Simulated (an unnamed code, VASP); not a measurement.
**Cross-check of Pt15S32 (V_Pt) between VASP and the unnamed code**

Aim: how closely do two programs agree when they are given the same cell, functional and k mesh? The cell is taken from a series of runs on this material, whose earlier steps may have relaxed or scaled it; both programs get it as it stands.

Main program and level: unnamed code; plane waves, with VASP 6.6.1 beside it; single point at LDA.

## (1) The structure

The cell holds 47 atoms: 15 Pt and 32 S. Its edges and angles: a = 14.054 Å, b = 14.054 Å, c = 16.000 Å, α = 90.0°, β = 90.0°, γ = 120.0°. It derives from PtS2 (PtS2 monolayer (from P-3m1)), repeated 4×4×1. Vacuum lies along c. Nearest the centre at fractional (0.583, 0.417, 0.500): S36 at 2.34 Å, S27 at 2.35 Å, S37 at 2.36 Å, S35 at 2.36 Å, S28 at 2.37 Å, S26 at 2.38 Å, Pt6 at 3.49 Å, Pt14 at 3.52 Å.

## (2) the unnamed code: relaxation, LDA

The unnamed code runs on its default PAW (the set named soft_2) files.

This run makes the geometry at which the two programs are then compared.

File input.yaml:

```yaml
crystal:
  lattice:
    - [14.05350029, 0.0, 0.0]
    - [-7.02675014, 12.17068826, 0.0]
    - [0.0, 0.0, 16.0]
  atoms:
    - { symbol: Pt, position: [0.08333333, 0.16666667, 0.5] }
    - { symbol: S, position: [0.25, 0.0, 0.57576204] }
    - { symbol: S, position: [0.16666667, 0.08333333, 0.42423796] }
    - { symbol: Pt, position: [0.08333333, 0.41666667, 0.5] }
    - { symbol: S, position: [0.25, 0.25, 0.57576204] }
    - { symbol: S, position: [0.16666667, 0.33333333, 0.42423796] }
    - { symbol: Pt, position: [0.08333333, 0.66666667, 0.5] }
    - { symbol: S, position: [0.25, 0.5, 0.57576204] }
    - { symbol: S, position: [0.16666667, 0.58333333, 0.42423796] }
    - { symbol: Pt, position: [0.08333333, 0.91666667, 0.5] }
    - { symbol: S, position: [0.25, 0.75, 0.57576204] }
    - { symbol: S, position: [0.16666667, 0.83333333, 0.42423796] }
    - { symbol: Pt, position: [0.33333333, 0.16666667, 0.5] }
    - { symbol: S, position: [0.5, 0.0, 0.57576204] }
    - { symbol: S, position: [0.41666667, 0.08333333, 0.42423796] }
    - { symbol: Pt, position: [0.33333333, 0.41666667, 0.5] }
    - { symbol: S, position: [0.5, 0.25, 0.57576204] }
    - { symbol: S, position: [0.41666667, 0.33333333, 0.42423796] }
    - { symbol: Pt, position: [0.33333333, 0.66666667, 0.5] }
    - { symbol: S, position: [0.5, 0.5, 0.57576204] }
    - { symbol: S, position: [0.41666667, 0.58333333, 0.42423796] }
    - { symbol: Pt, position: [0.33333333, 0.91666667, 0.5] }
    - { symbol: S, position: [0.5, 0.75, 0.57576204] }
    - { symbol: S, position: [0.41666667, 0.83333333, 0.42423796] }
    - { symbol: Pt, position: [0.58333333, 0.16666667, 0.5] }
    - { symbol: S, position: [0.75, 0.0, 0.57576204] }
    - { symbol: S, position: [0.66666667, 0.08333333, 0.42423796] }
    - { symbol: S, position: [0.75, 0.25, 0.57576204] }
    - { symbol: S, position: [0.66666667, 0.33333333, 0.42423796] }
    - { symbol: Pt, position: [0.58333333, 0.66666667, 0.5] }
    - { symbol: S, position: [0.75, 0.5, 0.57576204] }
    - { symbol: S, position: [0.66666667, 0.58333333, 0.42423796] }
    - { symbol: Pt, position: [0.58333333, 0.91666667, 0.5] }
    - { symbol: S, position: [0.75, 0.75, 0.57576204] }
    - { symbol: S, position: [0.66666667, 0.83333333, 0.42423796] }
    - { symbol: Pt, position: [0.83333333, 0.16666667, 0.5] }
    - { symbol: S, position: [1.0, 0.0, 0.57576204] }
    - { symbol: S, position: [0.91666667, 0.08333333, 0.42423796] }
    - { symbol: Pt, position: [0.83333333, 0.41666667, 0.5] }
    - { symbol: S, position: [1.0, 0.25, 0.57576204] }
    - { symbol: S, position: [0.91666667, 0.33333333, 0.42423796] }
    - { symbol: Pt, position: [0.83333333, 0.66666667, 0.5] }
    - { symbol: S, position: [1.0, 0.5, 0.57576204] }
    - { symbol: S, position: [0.91666667, 0.58333333, 0.42423796] }
    - { symbol: Pt, position: [0.83333333, 0.91666667, 0.5] }
    - { symbol: S, position: [1.0, 0.75, 0.57576204] }
    - { symbol: S, position: [0.91666667, 0.83333333, 0.42423796] }
basis:
  ecutwfc: 420
  xc_grid: 2
hamiltonian:
  xc: lda
kpoints:
  mp_grid: { grid: [1, 1, 1] }
scf:
  occupations: { method: fermi_dirac, width: 0.01 }
  max_iter: 60
output:
  forces: true
relax:
  f_tol: 0.02
  max_steps: 80
  random_displacement: { amplitude: 0.03, seed: 6616 }
```

Run with:

```sh
$ dft run input.yaml --threads 4 --pin off --max-ram 10362MiB --backend cpu --events-out ev --progress --plain --runs-dir out
```

Numbers of over 12 decimals in the logs are rounded to 6 here.

The log of the run:

```text
The last accepted step is kept in <dir> (removed where the run ends without a failure and the disk answers)
Engine: dft, aarch64-unknown-linux-gnu
Pseudopotentials: kind: paw
Pseudopotential: Pt, paw, valence charge 18, recommended cutoff 420 eV (normal), Pt.paw
Pseudopotential: S, paw, valence charge 6, recommended cutoff 420 eV (normal), S.paw
Functional definition: SPW92
  exchange = slater_x
  correlation = pw_c
Crystal: 47 atoms, lattice volume = 2736.652 Å³
Basis set: ecut = 420 eV, 53567 PW (Γ), exchange–correlation on 192×192×216 points (8 copies of the dense FFT grid, shifted against one another)
Bands: 278, of which v1, the nominal top of the filled ones, is band 231 counted from 1 (230 counted from 0)
Symmetry: 1 space group operations
k-points: 1
Non-local potential: Pt, projectors of the file, l = 0: 3, l = 1: 2, l = 2: 2, l = 3: 1
Non-local potential: S, projectors of the file, l = 0: 2, l = 1: 2, l = 2: 2
PAW form: soft (Blöchl's): semilocal exchange-correlation on the pseudo side does not see the compensation charge
PAW frozen core: Pt, regenerated for the run's functional, and the local potential with it (the file was generated under x = pbe(κ = 0.804, μ = 0.219515), c = pbe(β = 0.066725))
PAW frozen core: S, regenerated for the run's functional, and the local potential with it (the file was generated under x = pbe(κ = 0.804, μ = 0.219515), c = pbe(β = 0.066725))
PAW one-centre angular grid: Pt, 590 points (default); XC on 64 Gauss nodes
PAW one-centre angular grid: S, 110 points (default); XC on 64 Gauss nodes
Initial density: superposition of atomic densities (neutral atoms: chi_scale 0, normalization atom), corrected by the library's trained network
Initial wavefunctions: pseudopotential atomic-orbital guess
Functional: x = slater, c = lda
SCF iter   1: F=—  HF=-211510.803905 eV  |F-HF|=—  |Δ(HF+E_count)|=         —  Δρ=5.38e-3  dr2=2.13e0  ethr=1.77e-3  ⟨swp⟩=7.0  Hψ=1126  notcnv=0  defer=32
preconditioner: auto → LDOS  [insulator: Δε(μ)=0.077 eV  Ē_g=8.467 eV  σ=0.010 eV  W_gap=0.96  n_scr=388 (ndim 8)  ℏωp=13.1 eV  f_vac=0.639  D(μ)=9.89/eV (n_scr^D=22)  ε∞_Penn≈3.4  β→1.0]
SCF iter   2: F=—  HF=-211510.815182 eV  |F-HF|=—  |Δ(HF+E_count)|=   1.13e-2  Δρ=5.93e-3  dr2=2.76e0  ethr=4.62e-4  ⟨swp⟩=3.0  Hψ=444  notcnv=0  defer=35
SCF iter   3: F=—  HF=-211510.524123 eV  |F-HF|=—  |Δ(HF+E_count)|=   2.91e-1  Δρ=2.64e-3  dr2=4.50e-1  ethr=4.62e-4  ⟨swp⟩=3.0  Hψ=394  notcnv=0  defer=35
SCF iter   4: F=—  HF=-211510.479153 eV  |F-HF|=—  |Δ(HF+E_count)|=   4.50e-2  Δρ=1.74e-3  dr2=1.80e-1  ethr=9.73e-5  ⟨swp⟩=3.0  Hψ=334  notcnv=0  defer=33
SCF iter   5: F=—  HF=-211510.463937 eV  |F-HF|=—  |Δ(HF+E_count)|=   1.52e-2  Δρ=1.22e-3  dr2=8.05e-2  ethr=3.89e-5  ⟨swp⟩=2.0  Hψ=394  notcnv=0  defer=33
SCF iter   6: F=—  HF=-211510.459813 eV  |F-HF|=—  |Δ(HF+E_count)|=   4.12e-3  Δρ=6.88e-4  dr2=2.59e-2  ethr=1.74e-5  ⟨swp⟩=3.0  Hψ=422  notcnv=0  defer=33
SCF iter   7: F=—  HF=-211510.459646 eV  |F-HF|=—  |Δ(HF+E_count)|=   1.66e-4  Δρ=4.02e-4  dr2=9.78e-3  ethr=5.60e-6  ⟨swp⟩=2.0  Hψ=305  notcnv=0  defer=33
SCF iter   8: F=—  HF=-211510.462229 eV  |F-HF|=—  |Δ(HF+E_count)|=   2.58e-3  Δρ=2.53e-4  dr2=3.14e-3  ethr=2.12e-6  ⟨swp⟩=1.0  Hψ=278  notcnv=0  defer=33
SCF iter   9: F=—  HF=-211510.462427 eV  |F-HF|=—  |Δ(HF+E_count)|=   1.99e-4  Δρ=1.33e-4  dr2=8.82e-4  ethr=6.80e-7  ⟨swp⟩=2.0  Hψ=356  notcnv=0  defer=33
SCF iter  10: F=—  HF=-211510.462537 eV  |F-HF|=—  |Δ(HF+E_count)|=   1.09e-4  Δρ=7.64e-5  dr2=3.01e-4  ethr=1.91e-7  ⟨swp⟩=2.0  Hψ=353  notcnv=0  defer=33
SCF iter  11: F=—  HF=-211510.462627 eV  |F-HF|=—  |Δ(HF+E_count)|=   9.06e-5  Δρ=4.63e-5  dr2=1.04e-4  ethr=6.52e-8  ⟨swp⟩=2.0  Hψ=386  notcnv=0  defer=33
SCF iter  12: F=—  HF=-211510.462667 eV  |F-HF|=—  |Δ(HF+E_count)|=   3.99e-5  Δρ=2.65e-5  dr2=3.59e-5  ethr=2.24e-8  ⟨swp⟩=2.0  Hψ=411  notcnv=0  defer=33
SCF iter  13: F=—  HF=-211510.462686 eV  |F-HF|=—  |Δ(HF+E_count)|=   1.90e-5  Δρ=1.55e-5  dr2=1.18e-5  ethr=7.76e-9  ⟨swp⟩=2.0  Hψ=346  notcnv=0  defer=33
SCF iter  14: F=-211510.462696 eV  HF=-211510.462694 eV  |F-HF|=2.76e-6  |Δ(HF+E_count)|=   7.46e-6  Δρ=8.83e-6  dr2=4.02e-6  ethr=2.16e-9  ⟨swp⟩=4.0  Hψ=823  notcnv=0
SCF 1 converged in 14 iterations: F = -211510.462696 eV  dr2 = 4.02e-6
  greatest PAW one-centre occupation: 1.000 electrons in one spin orbital (limit 2), on the Pt atom at site 15 (counted from 0), in its partial waves of l = 0
relax step   1: F+E_penalty+E_count = -211510.46269635 eV  Δ(F+E_penalty+E_count) = +0.000e0 eV  max|allowed force component| = 1.324e0 eV/Å  Δτ_max = 0.0000 Å  (14 SCF iters, dr2 threshold 1.00e-5 eV, accepted)
[...]
relax step  14: F+E_penalty+E_count = -211512.64416107 eV  Δ(F+E_penalty+E_count) = -2.006e-3 eV  max|allowed force component| = 1.846e-2 eV/Å  Δτ_max = 0.0091 Å  (6 SCF iters, dr2 threshold 2.31e-6 eV, accepted)
[...]
relax step  15: F+E_penalty+E_count = -211512.64416128 eV  Δ(F+E_penalty+E_count) = -2.173e-7 eV  max|allowed force component| = 1.852e-2 eV/Å  Δτ_max = 0.0000 Å  (3 SCF iters, accepted)
SCF converged after 3 iterations
Free energy (F): -211512.644161 eV
Harris-Foulkes:  -211512.644161 eV  (|F-HF|=8.03e-9)
Internal energy: -211512.644161 eV  (E = F + TS)
E sigma→0 (E₀):  -211512.644161 eV
Fermi energy:    -0.227016 eV
--- Per-component energies (eV) ---
  E_band       = -10038.755622
  E_kinetic    = 13004.759949
  E_local      = -230991.747559  (includes V_loc(G=0)·N_el)
  E_nonlocal   = 4025.368750
  E_hartree    = 107931.529723
  E_xc         = -6984.930199
  E_vxc        = -7347.513795  (∫ρ·V_xc dr)
  E_paw        = -155858.011206  (= ΣΔE_a)
  E_vpaw       = -4592.690515  (= ΣTr[D̂ρ^β])
  E_aug_tail   = 0.002442  (compensation charges beyond the density's cutoff)
  E_ewald      = 57348.523576
  E_core_change = 11.860363  (= ΣΔE_core)
  E_smearing   = -0.000000  (= −TS)
  E_closure    = 0.000000  (closes the sum)
  Σ components = -211512.644161   (vs F -211512.644161, Δ=0.00e0)
--- Forces (eV/Å), atoms counted from 1 ---
  atom   1  Pt     0.00406737    -0.00000522     0.00264579
  atom   2  S      0.00194124    -0.00067081     0.00412335
  atom   3  S     -0.00027984    -0.00431055     0.00193335
  atom   4  Pt    -0.00456156     0.00167285    -0.00331406
  atom   5  S      0.00254681    -0.00103586     0.00261877
  atom   6  S      0.00189132     0.00125931     0.00286572
  atom   7  Pt     0.00477366     0.00823639     0.00291160
  atom   8  S      0.00279809    -0.00168705     0.00576363
  atom   9  S     -0.00165769     0.00115010     0.00163204
  atom  10  Pt    -0.00377270    -0.00124045     0.00157249
  atom  11  S     -0.00159497     0.00124506     0.00055233
  atom  12  S      0.00263241     0.00045728    -0.00311261
  atom  13  Pt     0.00162463     0.00100186    -0.00849955
  atom  14  S      0.00126017    -0.00131214    -0.00320094
  atom  15  S      0.00392356    -0.00358370     0.00094046
  atom  16  Pt    -0.01851484     0.00082969    -0.00460025
  atom  17  S      0.00238587     0.00168323     0.00027893
  atom  18  S     -0.00005997     0.00129830     0.00213108
  atom  19  Pt     0.00230747     0.00046582    -0.00526334
  atom  20  S     -0.00111662     0.00429303     0.00143372
  atom  21  S      0.00467776     0.00543697    -0.00004714
  atom  22  Pt    -0.00009125    -0.00549234    -0.00153125
  atom  23  S      0.00091029     0.00321478    -0.00145824
  atom  24  S     -0.00110427    -0.00009326    -0.00119442
[...]
atom  40  S     -0.00190471    -0.00357098    -0.00371082
  atom  41  S     -0.00007272     0.00362675     0.00484685
  atom  42  Pt    -0.01831194    -0.00287932    -0.00083124
  atom  43  S      0.00086418    -0.00567636    -0.00055104
  atom  44  S      0.00303425     0.00207953     0.00377149
  atom  45  Pt    -0.00353650     0.00136122     0.00034699
  atom  46  S      0.00138566     0.00018796    -0.00333556
  atom  47  S     -0.00097003     0.00109332    -0.00158610
  max |Σ_I F_I| component: 1.95e-5 eV/Å
--- Relaxed structure (15 steps of the walk, 14 accepted, 0 SCFs on fresh bases) ---
  F+E_penalty+E_count = -211512.64416128 eV   max|allowed force component| = 1.852e-2 eV/Å
  atoms:
    - { symbol: Pt, position: [0.083303, 0.165794, 0.501193] }
    - { symbol: S, position: [0.242691, -0.00629044, 0.573984] }
    - { symbol: S, position: [0.154735, 0.073661, 0.422346] }
    - { symbol: Pt, position: [0.089889, 0.416669, 0.500066] }
    - { symbol: S, position: [0.252468, 0.247074, 0.575398] }
    - { symbol: S, position: [0.178818, 0.333708, 0.427146] }
    - { symbol: Pt, position: [0.080288, 0.664060, 0.501380] }
    - { symbol: S, position: [0.261777, 0.499601, 0.572929] }
    - { symbol: S, position: [0.167080, 0.582537, 0.424310] }
    - { symbol: Pt, position: [0.074329, 0.908876, 0.501347] }
    - { symbol: S, position: [0.249153, 0.749100, 0.574778] }
    - { symbol: S, position: [0.159324, 0.828278, 0.423721] }
    - { symbol: Pt, position: [0.321359, 0.154125, 0.495127] }
    - { symbol: S, position: [0.496828, 0.011097, 0.570258] }
    - { symbol: S, position: [0.407738, 0.077000, 0.415609] }
    - { symbol: Pt, position: [0.349155, 0.416626, 0.500071] }
    - { symbol: S, position: [0.502825, 0.278704, 0.539136] }
    - { symbol: S, position: [0.438765, 0.324394, 0.435456] }
    - { symbol: Pt, position: [0.334215, 0.667544, 0.498950] }
    - { symbol: S, position: [0.531041, 0.508796, 0.564650] }
    - { symbol: S, position: [0.422053, 0.586181, 0.424757] }
    - { symbol: Pt, position: [0.328915, 0.914788, 0.496983] }
    - { symbol: S, position: [0.497763, 0.759679, 0.577802] }
    - { symbol: S, position: [0.415080, 0.834439, 0.422604] }
    - { symbol: Pt, position: [0.580796, 0.175905, 0.487033] }
    - { symbol: S, position: [0.747730, 0.00507275, 0.576426] }
    - { symbol: S, position: [0.666843, 0.088928, 0.422162] }
    - { symbol: S, position: [0.743096, 0.249723, 0.570280] }
    - { symbol: S, position: [0.687604, 0.335867, 0.408200] }
    - { symbol: Pt, position: [0.583897, 0.679138, 0.505069] }
    - { symbol: S, position: [0.768483, 0.497570, 0.592030] }
    - { symbol: S, position: [0.640814, 0.554561, 0.461003] }
    - { symbol: Pt, position: [0.582132, 0.924485, 0.498803] }
    - { symbol: S, position: [0.747458, 0.756330, 0.584534] }
    - { symbol: S, position: [0.665639, 0.839566, 0.426229] }
    - { symbol: Pt, position: [0.832872, 0.169305, 0.498769] }
    - { symbol: S, position: [0.997310, -0.00107017, 0.577558] }
    - { symbol: S, position: [0.916693, 0.084252, 0.425370] }
    - { symbol: Pt, position: [0.836466, 0.416708, 0.500112] }
    - { symbol: S, position: [1.001209, 0.250836, 0.575838] }
    - { symbol: S, position: [0.922934, 0.335550, 0.422912] }
    - { symbol: Pt, position: [0.821671, 0.657473, 0.513122] }
    - { symbol: S, position: [1.004126, 0.497843, 0.577233] }
    - { symbol: S, position: [0.910123, 0.583632, 0.429854] }
    - { symbol: Pt, position: [0.830817, 0.918563, 0.503182] }
    - { symbol: S, position: [0.994661, 0.744465, 0.578034] }
    - { symbol: S, position: [0.902445, 0.822265, 0.429916] }
```

The job ended after 4.3 min (4 threads of Arm Neoverse V1, shared host; peak memory 2.3 GiB).

(Part 1 of 2 ends here.)

[Lines on the potential files, build, host, timing and source positions are cut from VASP's logs without a mark.]

[Logs are printed without paths, hosts, clocks, repeated set-up lines and the standing remarks that a program may print on its own settings, such as how far it seeks lower states.]

[Hosts, paths, dates, database ids (printed as entryN), source tags and the programs' standing remarks are cut or masked in the printed files.]
